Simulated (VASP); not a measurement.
# HfW2 (Fd-3m) in VASP: relaxation of cell and atoms with r2SCAN+D4

Aim: the relaxation of cell and atoms of HfW2 with r2SCAN+D4.

Program: VASP 6.6.1. These are calculated values, not measurements. Logs are shortened: lines on timing, memory, paths and dates and some standing lists are left out, and cuts for length are marked.

### Step 1. The cell of the first run

Symmetry: Fd-3m, No. 227, cubic system. Conventional cell: a = 7.591 Å, b = 7.591 Å, c = 7.591 Å, α = 90.00°, β = 90.00°, γ = 90.00°. Within 4.1 Å of Hf (site symmetry -43m) lie 12 W at 3.15 Å and 4 Hf at 3.29 Å. Within 3.5 Å of W (site symmetry -3m) lie 6 W at 2.68 Å and 6 Hf at 3.15 Å.

### Step 2. Relaxation of cell and atoms, r2SCAN+D4

Contents of POSCAR:

```
HfW2
1.0
    0.0000000000      3.7955000000      3.7955000000
    3.7955000000      0.0000000000      3.7955000000
    3.7955000000      3.7955000000      0.0000000000
Hf W
2 4
Direct
    0.0000000000      0.0000000000      0.0000000000
    0.2500000000      0.2500000000      0.2500000000
    0.6250000000      0.6250000000      0.6250000000
    0.1250000000      0.6250000000      0.6250000000
    0.6250000000      0.6250000000      0.1250000000
    0.6250000000      0.1250000000      0.6250000000
```

Contents of INCAR.step1:

```
SYSTEM = HfW2
ALGO     = Normal         ! electronic algorithm
EDIFF    = 1E-4           ! SCF threshold, eV
ENCUT    = 600            ! plane-wave cutoff, eV
GGA      = PE             ! functional
ISMEAR   = 1              ! smearing method
LASPH    = .TRUE.         ! aspherical terms in the spheres
LCHARG   = .FALSE.        ! write CHGCAR
LREAL    = .FALSE.        ! projectors in reciprocal space
LWAVE    = .TRUE.         ! write WAVECAR
NELM     = 100            ! most SCF steps
PREC     = Accurate       ! precision mode
SIGMA    = 0.1            ! smearing width, eV
```

Contents of INCAR.step2:

```
SYSTEM = HfW2
ALGO     = Normal         ! electronic algorithm
EDIFF    = 1E-6           ! SCF threshold, eV
EDIFFG   = -0.05          ! ionic threshold
ENCUT    = 600            ! plane-wave cutoff, eV
IBRION   = 2              ! ionic algorithm
ISIF     = 3              ! what is computed and relaxed
ISMEAR   = 1              ! smearing method
ISTART   = 1            
IVDW     = 13             ! dispersion correction
LASPH    = .TRUE.         ! aspherical terms in the spheres
LCHARG   = .FALSE.        ! write CHGCAR
LMIXTAU  = .TRUE.       
LREAL    = .FALSE.        ! projectors in reciprocal space
LWAVE    = .FALSE.        ! write WAVECAR
METAGGA  = R2SCAN         ! meta-GGA
NELM     = 100            ! most SCF steps
NSW      = 80             ! ionic steps
PREC     = Accurate       ! precision mode
SIGMA    = 0.1            ! smearing width, eV
VDW_A1   = 0.51559235   
VDW_A2   = 5.77342911   
VDW_S6   = 1.0          
VDW_S8   = 0.6018749
```

Contents of KPOINTS:

```
k-points
0
G
  5 5 5
  0 0 0
```

Potentials or basis: VASP PAW PBE potentials, release 64 (Hf_pv, W_sv).

Started as:

```sh
> cat potpaw_PBE.64/Hf_pv/POTCAR potpaw_PBE.64/W_sv/POTCAR > POTCAR
> cp INCAR.step1 INCAR
> mpirun -np 1 vasp_std > vasp.out
> cp INCAR.step2 INCAR
> mpirun -np 1 vasp_std > vasp.out
```

OUTCAR:

```text
SYSTEM = HfW2
   EDIFF = 1E-6
   EDIFFG = -0.05
   ENCUT = 600
   IBRION = 2
   ISIF = 3
   ISMEAR = 1
   ISTART = 1
   IVDW = 13
   LASPH = .TRUE.
   LREAL = .FALSE.
   METAGGA = R2SCAN
   NELM = 100
   NSW = 80
   PREC = Accurate

 ion  position               nearest neighbor table
   1  0.000  0.000  0.000-   3 3.15   5 3.15   6 3.15   3 3.15   4 3.15   5 3.15   3 3.15   4 3.15
                             6 3.15   4 3.15   5 3.15   6 3.15   2 3.29   2 3.29   2 3.29   2 3.29
   2  0.250  0.250  0.250-   4 3.15   5 3.15   6 3.15   3 3.15   4 3.15   6 3.15   3 3.15   4 3.15
                             5 3.15   3 3.15   5 3.15   6 3.15   1 3.29   1 3.29   1 3.29   1 3.29
   3  0.625  0.625  0.625-   4 2.68   5 2.68   6 2.68   5 2.68   6 2.68   4 2.68   1 3.15   2 3.15
                             1 3.15   2 3.15   1 3.15   2 3.15
   4  0.125  0.625  0.625-   3 2.68   5 2.68   6 2.68   3 2.68   5 2.68   6 2.68   2 3.15   1 3.15
                             1 3.15   2 3.15   2 3.15   1 3.15
   5  0.625  0.625  0.125-   3 2.68   3 2.68   4 2.68   6 2.68   6 2.68   4 2.68   1 3.15   2 3.15
                             1 3.15   2 3.15   1 3.15   2 3.15
   6  0.625  0.125  0.625-   3 2.68   5 2.68   3 2.68   4 2.68   5 2.68   4 2.68   2 3.15   1 3.15
                             2 3.15   2 3.15   1 3.15   1 3.15

  LATTYP: Found a face centered cubic cell.
 ALAT       =     7.5910000000

  Lattice vectors:

 A1 = (   0.0000000000,   3.7955000000,   3.7955000000)
 A2 = (   3.7955000000,   0.0000000000,   3.7955000000)
 A3 = (   3.7955000000,   3.7955000000,   0.0000000000)

Analysis of symmetry for initial positions (statically):
=====================================================================
 Subroutine PRICEL returns:
 Original cell was already a primitive cell.

 Routine SETGRP: Setting up the symmetry group for a
 face centered cubic supercell.

 Subroutine GETGRP returns: Found 48 space group operations
 (whereof 24 operations were pure point group operations)
 out of a pool of 48 trial point group operations.

The static configuration has the point symmetry T_d .
 The point group associated with its full space group is O_h .

Analysis of symmetry for dynamics (positions and initial velocities):
=====================================================================
 Subroutine PRICEL returns:
 Original cell was already a primitive cell.

 Routine SETGRP: Setting up the symmetry group for a
 face centered cubic supercell.

 Subroutine GETGRP returns: Found 48 space group operations
 (whereof 24 operations were pure point group operations)
 out of a pool of 48 trial point group operations.

The dynamic configuration has the point symmetry T_d .
 The point group associated with its full space group is O_h .

 Subroutine INISYM returns: Found 48 space group operations
 (whereof 24 operations are pure point group operations),
[... 72 lines left out ...]
   number of dos      NEDOS =    301   number of ions     NIONS =      6
   total plane-waves  NPLWV = 110592
   dimension x,y,z NGX =    48 NGY =   48 NGZ =   48
   dimension x,y,z NGXF=    96 NGYF=   96 NGZF=   96
   ions per type =               2   4
   NGX,Y,Z   is equivalent  to a cutoff of  14.87, 14.87, 14.87 a.u.
   NGXF,Y,Z  is equivalent  to a cutoff of  29.73, 29.73, 29.73 a.u.
 SYSTEM =  HfW2
   PREC   = accura    normal or accurate (medium, high low for compatibility)
   ISTART =      1    job   : 0-new  1-cont  2-samecut
   ICHARG =      0    charge: 1-file 2-atom 10-const
   ISPIN  =      1    spin polarized calculation?
   LNONCOLLINEAR =      F non collinear calculations
   LSORBIT =      F    spin-orbit coupling
   LASPH  =      T    aspherical Exc in radial PAW
   ENCUT  =  600.0 eV  44.10 Ry    6.64 a.u.  10.72 10.72 10.72*2*pi/ulx,y,z
   NELM   =    100;   NELMIN=  2; NELMDL=  0     # of ELM steps
   EDIFF  = 0.1E-05   stopping-criterion for ELM
   LREAL  =      F    real-space projection
   EDIFFG = -.5E-01   stopping-criterion for IOM
   NSW    =     80    number of steps for IOM
   IBRION =      2    ionic relax: 0-MD 1-quasi-New 2-CG
   NFREE  =      1    steps in history (QN), initial steepest desc. (CG)
   ISIF   =      3    stress and relaxation
   ISYM   =      2    0-nonsym 1-usesym 2-fastsym
   POTIM  = 0.5000    time-step for ionic-motion
   TEBEG  =    0.0;   TEEND  =   0.0 temperature during run
   PSTRESS=    0.0 pullay stress
   NELECT =      76.0000    total number of electrons
   NUPDOWN=      -1.0000    fix difference up-down
   EMIN   =  10.00;   EMAX   =-10.00  energy-range for DOS
   EFERMI =   0.00;   METHOD = LEGACY
   ISMEAR =     1;   SIGMA  =   0.10  broadening in eV -4-tet -1-fermi 0-gaus
   EFERMI_NEDOS =   21; number of points for ismear=-14 and -15
   IALGO  =     38    algorithm
   IMIX   =      4    mixing-type and parameters
     AMIX     =   0.40;   BMIX     =  1.00
     AMIX_MAG =   1.60;   BMIX_MAG =  1.00
  volume/ion in A,a.u.               =      18.23       122.99
  Fermi-wavevector in a.u.,A,eV,Ry     =   1.450108  2.740307 28.610513  2.102813
  Thomas-Fermi vector in A             =   2.567758
   LORBIT       =      0    0 simple, 1 ext, 2 COOP (PROOUT), +10 PAW based schemes
   METAGGA = R2SCAN    functional components
   LHFCALC =     F    Hartree Fock is set to
   AEXX    =    0.0000 exact exchange contribution
   IVDW    =    13    specifies the selected vdW correction
   LEPSILON=     F    determine dielectric tensor
   LRPA    =     F    only Hartree local field effects (RPA)
 conjugate gradient relaxation of ions
 non-spin polarized calculation
 Methfessel and Paxton  Order N= 1 SIGMA  =   0.10
  energy-cutoff  :      600.00
  volume of cell :      109.35
 maximum number of plane-waves:      3695
 NGX is ok and might be reduce to    48
   NGX = 21   NGY = 21   NGZ = 21

--------------------------------------- Ionic step        1  -------------------------------------------

 number of electron      75.9999996 magnetization

 Free energy of the ion-electron system (eV)
  ---------------------------------------------------
  ext. energy  EPLUGINS =         0.00000000
  ---------------------------------------------------
  free energy    TOTEN  =      -296.75063497 eV

  energy without entropy =     -296.75014047  energy(sigma->0) =     -296.75047014

------------------------ aborting loop because EDIFF is reached ----------------------------------------

  DFT-D4 for vdW energy calculation

  Edisp (eV):   -0.91021
[... 79 lines left out ...]
--------------------------------------- Ionic step        3  -------------------------------------------

 number of electron      75.9999997 magnetization

 Free energy of the ion-electron system (eV)
  ---------------------------------------------------
  ext. energy  EPLUGINS =         0.00000000
  ---------------------------------------------------
  free energy    TOTEN  =      -296.74884644 eV

  energy without entropy =     -296.74855171  energy(sigma->0) =     -296.74874820

 E-fermi :   7.8666     XC(G=0): -13.7728

 val. band max:        7.8369106977   @ k =  -0.4000   0.4000   0.2000
 cond. band min:       7.9702188549   @ k =   0.4000   0.4000   0.0000
 fundamental gap:      0.1333081572
 Fermi energy:         7.8665828001

 k-point     1 :       0.0000    0.0000    0.0000
  band No.  band energies     occupation
      1     -67.4664      2.00000
      2     -67.2900      2.00000
      3     -67.2900      2.00000
      4     -67.2900      2.00000
      5     -32.1915      2.00000
      6     -31.4056      2.00000
[... 506 lines left out ...]
  FREE ENERGIE OF THE ION-ELECTRON SYSTEM (eV)
  ---------------------------------------------------
  free  energy   TOTEN  =      -297.6642333842 eV

  energy  without entropy=     -297.6639386498  energy(sigma->0) =     -297.66413514

 reached required accuracy - stopping structural energy minimisation
```

OUTCAR.step1:

```text
SYSTEM = HfW2
   EDIFF = 1E-4
   ENCUT = 600
   GGA = PE
   ISMEAR = 1
   LASPH = .TRUE.
   LREAL = .FALSE.
   NELM = 100
[... 706 lines left out ...]
      4.74437      2.84662      2.84662        -0.000000      0.000000      0.000000
      2.84662      2.84662      4.74437        -0.000000      0.000000      0.000000
      2.84662      4.74437      2.84662        -0.000000      0.000000      0.000000
 -----------------------------------------------------------------------------------
    total drift:                                0.000000      0.000000     -0.000000

  FREE ENERGIE OF THE ION-ELECTRON SYSTEM (eV)
  ---------------------------------------------------
  free  energy   TOTEN  =       -72.6572935288 eV

  energy  without entropy=      -72.6579850478  energy(sigma->0) =      -72.65752404
```

OSZICAR.step1:

```text
N       E                     dE             d eps       ncg     rms          rms(c)
DAV:   1     0.929995077542E+03    0.93000E+03   -0.47828E+04   924   0.205E+03
DAV:   2    -0.122397219482E+02   -0.94223E+03   -0.92570E+03   926   0.609E+02
DAV:   3    -0.736280647679E+02   -0.61388E+02   -0.58105E+02  1098   0.134E+02
DAV:   4    -0.758296763367E+02   -0.22016E+01   -0.21546E+01  1080   0.221E+01
DAV:   5    -0.758827656826E+02   -0.53089E-01   -0.52926E-01  1176   0.340E+00    0.847E+01
DAV:   6    -0.734203834979E+02    0.24624E+01   -0.28886E+00  1025   0.111E+01    0.469E+01
DAV:   7    -0.726740316507E+02    0.74635E+00   -0.31994E+00  1036   0.105E+01    0.924E+00
DAV:   8    -0.726608489811E+02    0.13183E-01   -0.18235E-01  1072   0.280E+00    0.143E+00
DAV:   9    -0.726577723875E+02    0.30766E-02   -0.22270E-02  1120   0.542E-01    0.590E-01
DAV:  10    -0.726573616250E+02    0.41076E-03   -0.20992E-03   968   0.168E-01    0.104E-01
DAV:  11    -0.726572935288E+02    0.68096E-04   -0.99340E-05   704   0.592E-02
   1 F= -.72657294E+02 E0= -.72657524E+02  d E =0.691519E-03
```

It took 18 min on 1 thread of Intel Xeon Platinum 8259CL at 2.50GHz (Skylake/Cascade Lake), shared host; peak memory 0.38 GiB.

What came out:

* Free energy: -297.6642 eV
* Relaxed volume: 18.11 Å³/atom
* Relaxed cell: a = 5.356 Å, b = 5.356 Å, c = 5.356 Å, α = 60.00°, β = 60.00°, γ = 60.00°
* Space group after relaxing (to 0.1 Å): Fd-3m (No. 227)
* Energy gained by relaxing: 0.6 meV/atom
* Ionic steps: 3
* Pressure after relaxing: 0.0 GPa
* Band gap on the k mesh: zero (bands 38 and 39 overlap by 1.71 eV)
* Dispersion energy per atom: -0.153 eV

The path:
```tsv
step	energy change (eV)	largest force (eV/Å)	pressure (GPa)	volume (Å³)
1	0.0000	0.0000	-1.54	109.35
2	0.0267	0.0000	4.78	106.61
3	-0.0034	0.0000	-0.02	108.66
```

Final structure:
```
CELL_PARAMETERS angstrom
0.00000 3.78747 3.78747
3.78747 0.00000 3.78747
3.78747 3.78747 0.00000
ATOMIC_POSITIONS crystal
Hf 0.00000 0.00000 0.00000
Hf 0.25000 0.25000 0.25000
W 0.62500 0.62500 0.62500
W 0.12500 0.62500 0.62500
W 0.62500 0.62500 0.12500
W 0.62500 0.12500 0.62500
```

Caveat: the PAW data sets were made with another functional, which shifts forces and pressure a little; spin-orbit coupling is left out, which moves the levels of the heavy elements.

The gap in the log of VASP goes by the Fermi energy; the results here count the filled bands.